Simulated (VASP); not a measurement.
# RbGdO2 (R-3m) in VASP: single point with PBEsol

Aim: the single point of RbGdO2 with PBEsol.

All numbers are computed with VASP 6.6.1; they aren't measurements. Logs are shortened: lines on timing, memory, paths and dates and some standing lists are left out, and cuts for length are marked.

### 1 The cell of the first run

Symmetry: R-3m, No. 166, trigonal system. The conventional cell has a = 3.548 Å, b = 3.548 Å, c = 19.580 Å, α = 90.00°, β = 90.00°, γ = 120.00°. Within 4.0 Å of Rb (site symmetry -3m) lie 6 O at 3.02 Å and 6 Rb at 3.55 Å and 6 Gd at 3.85 Å. Gd (site symmetry -3m) has 6 O at 2.30 Å within 3.0 Å. Within 3.1 Å of O (site symmetry 3m) lie 3 Gd at 2.30 Å and 3 O at 2.93 Å and 3 Rb at 3.02 Å.

### 2 Single point, PBEsol, collinear spin, ferromagnetic start

Input file INCAR:

```
PREC = Accurate ; ENCUT = 520
EDIFF = 1E-7 ; ISMEAR = -1
SIGMA = 0.08 ; LREAL = False
LASPH = True ; NELM = 150
ALGO = Normal ; ISIF = 2
LWAVE = False ; LCHARG = True
ISPIN = 2 ; MAGMOM = 0 7 0 0
LORBIT = 11 ; LMAXMIX = 6
GGA = PS ; LELF = True
LVHAR = True ; NBANDS = 32
```

Input file KPOINTS:

```
regular mesh
0
Gamma
  9 9 9
```

Input file POSCAR:

```
RbGdO2
1.0
    1.7740000000      1.0242193775      6.5266666667
   -1.7740000000      1.0242193775      6.5266666667
    0.0000000000     -2.0484387551      6.5266666667
Rb Gd O
1 1 2
Direct
    0.0000000000      0.0000000000      0.0000000000
    0.5000000000      0.5000000000      0.5000000000
    0.2200000000      0.2200000000      0.2200000000
    0.7800000000      0.7800000000      0.7800000000
```

Potentials or basis: VASP PAW PBE potentials, release 64 (Rb_sv, Gd, O).

Started as:

```console
$ cat potpaw_PBE.64/Rb_sv/POTCAR potpaw_PBE.64/Gd/POTCAR potpaw_PBE.64/O/POTCAR > POTCAR
$ mpirun -np 1 vasp_std > vasp.out
```

OUTCAR:

```text
PREC = Accurate
   ENCUT = 520
   EDIFF = 1E-7
   ISMEAR = -1
   LREAL = False
   LASPH = True
   NELM = 150
   ISIF = 2
   ISPIN = 2
   LORBIT = 11
   GGA = PS

 ion  position               nearest neighbor table
   1  0.000  0.000  0.000-   4 3.02   4 3.02   3 3.02   3 3.02   4 3.02   3 3.02   2 3.85   2 3.85
                             2 3.85   2 3.85   2 3.85   2 3.85
   2  0.500  0.500  0.500-   3 2.30   4 2.30   3 2.30   3 2.30   4 2.30   4 2.30   1 3.85   1 3.85
                             1 3.85   1 3.85   1 3.85   1 3.85
   3  0.220  0.220  0.220-   2 2.30   2 2.30   2 2.30   1 3.02   1 3.02   1 3.02
   4  0.780  0.780  0.780-   2 2.30   2 2.30   2 2.30   1 3.02   1 3.02   1 3.02

  LATTYP: Found a trigonal (rhomboedric) cell.
 ALAT       =     6.8405759342
 COS(alpha) =     0.8654908308

  Lattice vectors:

 A1 = (   1.7740000000,   1.0242193775,   6.5266666667)
 A2 = (  -1.7740000000,   1.0242193775,   6.5266666667)
 A3 = (   0.0000000000,  -2.0484387551,   6.5266666667)

Analysis of symmetry for initial positions (statically):
=====================================================================
 Subroutine PRICEL returns:
 Original cell was already a primitive cell.

 Routine SETGRP: Setting up the symmetry group for a
 trigonal (rhombohedral) supercell.

 Subroutine GETGRP returns: Found 12 space group operations
 (whereof 12 operations were pure point group operations)
 out of a pool of 12 trial point group operations.

The static configuration has the point symmetry D_3d.

Analysis of symmetry for dynamics (positions and initial velocities):
=====================================================================
 Subroutine PRICEL returns:
 Original cell was already a primitive cell.

 Routine SETGRP: Setting up the symmetry group for a
 trigonal (rhombohedral) supercell.

 Subroutine GETGRP returns: Found 12 space group operations
 (whereof 12 operations were pure point group operations)
 out of a pool of 12 trial point group operations.

The dynamic configuration has the point symmetry D_3d.

Analysis of structural, dynamic, and magnetic symmetry:
=====================================================================
 Subroutine PRICEL returns:
 Original cell was already a primitive cell.

 Routine SETGRP: Setting up the symmetry group for a
 trigonal (rhombohedral) supercell.

 Subroutine GETGRP returns: Found 12 space group operations
 (whereof 12 operations were pure point group operations)
 out of a pool of 12 trial point group operations.

[... 134 lines left out ...]
   LRPA    =     F    only Hartree local field effects (RPA)
 spin polarized calculation
  energy-cutoff  :      520.00
  volume of cell :       71.15
 maximum number of plane-waves:      1969
 NGX is ok and might be reduce to    54
   NGX = 25   NGY = 25   NGZ = 25

 number of electron      39.0000003 magnetization       7.0000009

 Free energy of the ion-electron system (eV)
  ---------------------------------------------------
  ext. energy  EPLUGINS =         0.00000000
  ---------------------------------------------------
  free energy    TOTEN  =       -34.16142986 eV

  energy without entropy =      -34.16142984  energy(sigma->0) =      -34.16142985

 E-fermi :   3.1660     XC(G=0): -10.2316

 val. band max:        1.8870477389   @ k =   0.0000   0.0000   0.0000
 cond. band min:       4.2546760787   @ k =   0.0000   0.0000   0.0000
 fundamental gap:      2.3676283398
 Fermi energy:         3.1660208969

 spin component 1

 k-point     1 :       0.0000    0.0000    0.0000
  band No.  band energies     occupation
      1     -40.4514      1.00000
      2     -24.9673      1.00000
      3     -18.6103      1.00000
      4     -17.5870      1.00000
      5     -17.5870      1.00000
      6     -14.4020      1.00000
[... 805 lines left out ...]
     30      11.2446      0.00000
     31      11.5412      0.00000

 [... further k-points ...]

 spin component 2

 k-point     1 :       0.0000    0.0000    0.0000
  band No.  band energies     occupation
      1     -37.4010      1.00000
      2     -24.9640      1.00000
      3     -16.9934      1.00000
      4     -15.3984      1.00000
      5     -15.3984      1.00000
      6     -14.3205      1.00000
[... 805 lines left out ...]
     30      11.6169      0.00000
     31      11.8889      0.00000

 [... further k-points ...]

 [bands above 31 left out]

------------------------ aborting loop because EDIFF is reached ----------------------------------------

  FORCE on cell =-STRESS in cart. coord.  units (eV):
  Direction    XX          YY          ZZ          XY          YZ          ZX
  --------------------------------------------------------------------------------------
  -------------------------------------------------------------------------------------
  Total        0.6893058      0.6893058      0.4720328      0.0000000     -0.0000000      0.0000000
  in kB       15.5214829     15.5214829     10.6290271      0.0000000     -0.0000000      0.0000000
  external PRESSURE =      13.8906643 kB  Pullay stress =       0.0000000 kB

 VOLUME and BASIS-vectors are now :
 -----------------------------------------------------------------------------
  energy-cutoff  :      520.00
  volume of cell :       71.15
      direct lattice vectors                 reciprocal lattice vectors
     1.774000000  1.024219377  6.526666667     0.281848929  0.162725555  0.051072523
    -1.774000000  1.024219377  6.526666667    -0.281848929  0.162725555  0.051072523
     0.000000000 -2.048438755  6.526666667     0.000000000 -0.325451110  0.051072523

 POSITION                                       TOTAL-FORCE (eV/Angst)
 -----------------------------------------------------------------------------------
      0.00000      0.00000      0.00000         0.000000     -0.000000     -0.000000
      0.00000     -0.00000      9.79000         0.000000     -0.000000      0.000000
      0.00000     -0.00000      4.30760         0.000000     -0.000000      1.247252
      0.00000     -0.00000     15.27240         0.000000      0.000000     -1.247252
 -----------------------------------------------------------------------------------
    total drift:                               -0.000000     -0.000000      0.000000

  FREE ENERGIE OF THE ION-ELECTRON SYSTEM (eV)
  ---------------------------------------------------
  free  energy   TOTEN  =       -34.1614298609 eV

  energy  without entropy=      -34.1614298446  energy(sigma->0) =      -34.16142985

 total charge

# of ion       s       p       d       f       tot
--------------------------------------------------
    1        1.944   5.343   0.044   0.000   7.330
    2        2.030   5.661   0.502   7.053  15.247
    3        1.556   3.424   0.000   0.000   4.980
    4        1.556   3.424   0.000   0.000   4.980
--------------------------------------------------
tot          7.086  17.851   0.546   7.053  32.537

 magnetization (x)

# of ion       s       p       d       f       tot
--------------------------------------------------
    1        0.000   0.001   0.002   0.000   0.003
    2       -0.004  -0.072   0.037   6.802   6.764
    3       -0.001   0.003   0.000   0.000   0.002
    4       -0.001   0.003   0.000   0.000   0.002
--------------------------------------------------
tot         -0.006  -0.065   0.039   6.802   6.770
```

OSZICAR:

```text
N       E                     dE             d eps       ncg     rms          rms(c)
DAV:   1     0.300687999200E+03    0.30069E+03   -0.15799E+04 16360   0.571E+03
DAV:   2     0.412144674489E+01   -0.29657E+03   -0.26064E+03 17368   0.676E+02
[... 22 lines left out ...]
DAV:  25    -0.341614312789E+02   -0.12447E-04   -0.54862E-05 16840   0.514E-01    0.450E-01
DAV:  26    -0.341614292510E+02    0.20279E-05   -0.76763E-05 18848   0.273E-01    0.203E-01
DAV:  27    -0.341614275718E+02    0.16792E-05   -0.14964E-05 16880   0.238E-01    0.514E-02
DAV:  28    -0.341614297722E+02   -0.22004E-05   -0.17381E-05 16504   0.132E-02    0.528E-02
DAV:  29    -0.341614298498E+02   -0.77634E-07   -0.11035E-06 16552   0.660E-02    0.284E-02
DAV:  30    -0.341614298609E+02   -0.11109E-07   -0.32562E-07 11504   0.900E-03
   1 F= -.34161430E+02 E0= -.34161430E+02  d E =-.163354E-07  mag=     7.0000
```

Run time: 68 min. Hardware: 1 thread of Intel Xeon Platinum 8259CL at 2.50GHz (Skylake/Cascade Lake), shared host; peak memory 0.75 GiB.

What came out:

```yaml
Free_energy: -34.1614 eV
Pressure: 1.4 GPa
Largest_force: 1.247 eV/Å
Band_gap_on_the_k_mesh: 2.37 eV
Net_moment: 7.00 μB per cell
Site_moments: Rb +0.00; Gd +6.76; O +0.00 μB
Valence_electrons_inside_the_program's_atomic_spheres: Rb 7.33; Gd 15.25; O 4.98
```

Forces in eV/Å, atoms in the order of the input:
```
Rb   0.000  0.000  0.000
Gd   0.000  0.000  0.000
O    0.000  0.000  1.247
O    0.000  0.000 -1.247
```

Stress tensor (GPa, compression positive):
```
1.55 0.00 0.00
0.00 1.55 0.00
0.00 0.00 1.06
```

Levels at points of the mesh, in eV from the valence-band top:
Spin up:
| k point | band 19 | band 20 | band 21 | band 22 | band 23 | band 24 | band 25 | band 26 | band 27 | band 28 |
| --- | --- | --- | --- | --- | --- | --- | --- | --- | --- | --- |
| (0.00, 0.00, 0.00) | -1.76 | -1.60 | -0.26 | 0.00 | 0.00 | 2.37 | 4.47 | 5.27 | 5.27 | 7.17 |
Spin down:
| k point | band 12 | band 13 | band 14 | band 15 | band 16 | band 17 | band 18 | band 19 | band 20 | band 21 |
| --- | --- | --- | --- | --- | --- | --- | --- | --- | --- | --- |
| (0.00, 0.00, 0.00) | -2.81 | -2.81 | -1.21 | -0.90 | -0.90 | 2.48 | 3.28 | 3.50 | 3.50 | 3.74 |

Caveat: the PAW data sets were made with another functional, which shifts forces and pressure a little; spin-orbit coupling is left out, which moves the levels of the heavy elements; a cell with one magnetic atom can't hold antiferromagnetic order, which such compounds often take; semilocal functionals describe open f shells poorly, which spoils levels, moments and volumes.
